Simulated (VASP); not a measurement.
# A VASP 6.6.1 single-point calculation on LiBH₄

INCAR

```
PREC = Accurate
LREAL = .FALSE.
ISIF = 2
LWAVE = .FALSE.
NBANDS = 14
NSW = 0
SIGMA = 0.1
ENCUT = 520
LASPH = .TRUE.
NELM = 99
ISMEAR = 1
GGA = PE
LCHARG = .FALSE.
IBRION = -1
EDIFF = 1E-7
```

KPOINTS

```
KPOINTS created by Atomic Simulation Environment
0
Gamma
3 3 3
0 0 0
```

POSCAR

```
Li B  H
 1.0000000000000000
    -0.0083879917000000    2.8433870066000000    2.8433870066000000
     2.8433870066000000   -0.0083879917000000    2.8433870066000000
     2.8349990149000002    2.8349990149000002    0.0000000000000000
 Li  B   H
   1   1   4
Cartesian
  0.0000000000000001  0.0000000000000001  0.1701883258951148
  2.8349990148999997  2.8349990148999997  2.8074841472853294
  2.1344972656821755  2.1344972656821755  2.1120689786802411
  2.1371111674195777  3.5328868623804213  3.5075623009451973
  3.5355007641178244  3.5355007641178244  2.1120689786802411
  3.5328868623804213  2.1371111674195777  3.5075623009451968
```

The recommended PBE PAW datasets give the neutral cell 10 valence electrons.

Command

```
mpirun -np 1 vasp_std
```

OSZICAR

```
N       E                     dE             d eps       ncg     rms          rms(c)
DAV:   1     0.722471400706E+01    0.72247E+01   -0.37897E+03   224   0.627E+02
DAV:   2    -0.246764819524E+02   -0.31901E+02   -0.30880E+02   286   0.123E+02
DAV:   3    -0.263212961528E+02   -0.16448E+01   -0.16398E+01   352   0.230E+01
DAV:   4    -0.263448919833E+02   -0.23596E-01   -0.23592E-01   258   0.265E+00
DAV:   5    -0.263451714018E+02   -0.27942E-03   -0.27942E-03   342   0.268E-01    0.773E+00
DAV:   6    -0.242285530272E+02    0.21166E+01   -0.25481E+00   278   0.675E+00    0.402E+00
DAV:   7    -0.237533497385E+02    0.47520E+00   -0.10951E+00   308   0.445E+00    0.127E+00
DAV:   8    -0.237360755549E+02    0.17274E-01   -0.88534E-02   296   0.175E+00    0.209E-01
DAV:   9    -0.237408448065E+02   -0.47693E-02   -0.98991E-03   322   0.566E-01    0.130E-01
DAV:  10    -0.237409435934E+02   -0.98787E-04   -0.77584E-04   272   0.135E-01    0.220E-02
DAV:  11    -0.237410052104E+02   -0.61617E-04   -0.10154E-04   290   0.580E-02    0.119E-02
DAV:  12    -0.237410067390E+02   -0.15286E-05   -0.10036E-05   296   0.191E-02    0.297E-03
DAV:  13    -0.237410075726E+02   -0.83364E-06   -0.17814E-06   278   0.755E-03    0.178E-03
DAV:  14    -0.237410078957E+02   -0.32302E-06   -0.98900E-08   316   0.207E-03    0.320E-04
DAV:  15    -0.237410079442E+02   -0.48523E-07   -0.71700E-09   232   0.588E-04
   1 F= -.23741008E+02 E0= -.23741230E+02  d E =0.666638E-03
```

From OUTCAR

```
k-points           NKPTS =      8   k-points in BZ     NKDIM =      8   number of bands    NBANDS=     14

   NELECT =      10.0000    total number of electrons

   dimension x,y,z NGX =    30 NGY =   30 NGZ =   30
   dimension x,y,z NGXF=    60 NGYF=   60 NGZF=   60

  energy-cutoff  :      520.00
  volume of cell :       45.98
      direct lattice vectors                 reciprocal lattice vectors
    -0.008387992  2.843387007  2.843387007    -0.175329400  0.175329400  0.175846622
     2.843387007 -0.008387992  2.843387007     0.175329400 -0.175329400  0.175846622
     2.834999015  2.834999015  0.000000000     0.176366904  0.176366904 -0.175846622

 k-points in reciprocal lattice and weights: KPOINTS created by Atomic Simulation Env
   0.00000000  0.00000000  0.00000000       0.037
   0.33333333 -0.00000000  0.00000000       0.148
   0.33333333  0.33333333  0.00000000       0.074
  -0.33333333  0.33333333  0.00000000       0.074
   0.00000000  0.00000000  0.33333333       0.148
   0.33333333 -0.00000000  0.33333333       0.148
  -0.33333333  0.00000000  0.33333333       0.296
  -0.33333333 -0.33333333  0.33333333       0.074

 E-fermi :  -2.0413

 k-point     1 :       0.0000    0.0000    0.0000
  band No.  band energies     occupation
      1     -46.3983      2.00000
      2      -9.9000      2.00000
      3      -2.1343      2.03247
      4      -2.1225      1.98605
      5      -2.1212      1.97977
      6       5.3774      0.00000
      7       6.6056      0.00000
      8       6.9391      0.00000
      9       7.1771      0.00000
     10       8.9708      0.00000
     11      10.2099      0.00000
     12      10.6682      0.00000
     13      11.1348      0.00000
     14      12.4575      0.00000

 k-point     2 :       0.3333   -0.0000    0.0000
  band No.  band energies     occupation
      1     -46.3979      2.00000
      2      -9.0848      2.00000
      3      -4.3661      2.00000
      4      -2.3668      2.00004
      5      -2.3423      2.00018
      6       4.4735      0.00000
      7       6.6830      0.00000
      8       6.7051      0.00000
      9       8.0737      0.00000
     10      10.1418      0.00000
     11      10.7285      0.00000
     12      10.9153      0.00000
     13      14.7947      0.00000
     14      15.9080      0.00000

 k-point     3 :       0.3333    0.3333    0.0000
  band No.  band energies     occupation
      1     -46.3978      2.00000
      2      -8.7358      2.00000
      3      -4.5056      2.00000
      4      -2.8643      2.00000
      5      -2.8513      2.00000
      6       4.5824      0.00000
      7       5.6860      0.00000
      8       8.2837      0.00000
      9       8.3814      0.00000
     10       8.5409      0.00000
     11      13.2530      0.00000
     12      13.5745      0.00000
     13      14.3744      0.00000
     14      14.9373      0.00000

 k-point     4 :      -0.3333    0.3333    0.0000
  band No.  band energies     occupation
      1     -46.3976      2.00000
      2      -8.2112      2.00000
      3      -5.2057      2.00000
      4      -3.5132      2.00000
      5      -2.7437      2.00000
      6       5.0829      0.00000
      7       6.2143      0.00000
      8       7.9412      0.00000
      9       8.0273      0.00000
     10      10.1463      0.00000
     11      10.6428      0.00000
     12      12.9364      0.00000
     13      15.1458      0.00000
     14      16.4834      0.00000

 ...

  Total        0.4090149      0.4090149      0.5254249     -0.0339227      0.0000000      0.0000000
  in kB       14.2533049     14.2533049     18.3099465     -1.1821352      0.0000000      0.0000000
  external PRESSURE =      15.6055188 kB  Pullay stress =       0.0000000 kB

 POSITION                                       TOTAL-FORCE (eV/Angst)
 -----------------------------------------------------------------------------------
      2.83500      2.83500      0.17019         0.000000      0.000000      0.027212
      2.83500      2.83500      2.80748         0.000000      0.000000     -0.010488
      2.13450      2.13450      2.11207        -0.058039     -0.058039     -0.063892
      2.13711      3.53289      3.50756        -0.057188      0.057188      0.055530
      3.53550      3.53550      2.11207         0.058039      0.058039     -0.063892
      3.53289      2.13711      3.50756         0.057188     -0.057188      0.055530
 -----------------------------------------------------------------------------------
    total drift:                               -0.000003     -0.000003     -0.000266

  FREE ENERGIE OF THE ION-ELECTRON SYSTEM (eV)
  ---------------------------------------------------
  free  energy   TOTEN  =       -23.7410079442 eV

  energy  without entropy=      -23.7416745824  energy(sigma->0) =      -23.74123016
```

It converged. Results: gap between bands v and c on the k mesh 6.59 eV; least direct gap on the k mesh 6.82 eV; pressure 1.6 GPa; largest force 0.10 eV/Å. Band v is the last that the valence electrons fill when counted band by band, and c is the next.

These settings aren't sound, so the numbers aren't properties of the crystal.

On sound settings PBE gives a gap of 6.25 eV on its mesh and a pressure of 1.4 GPa for the intended cell.

The run took about 8.1 s on one core of a shared host (Intel Xeon Platinum 8488C) and held 0.15 GiB at most.
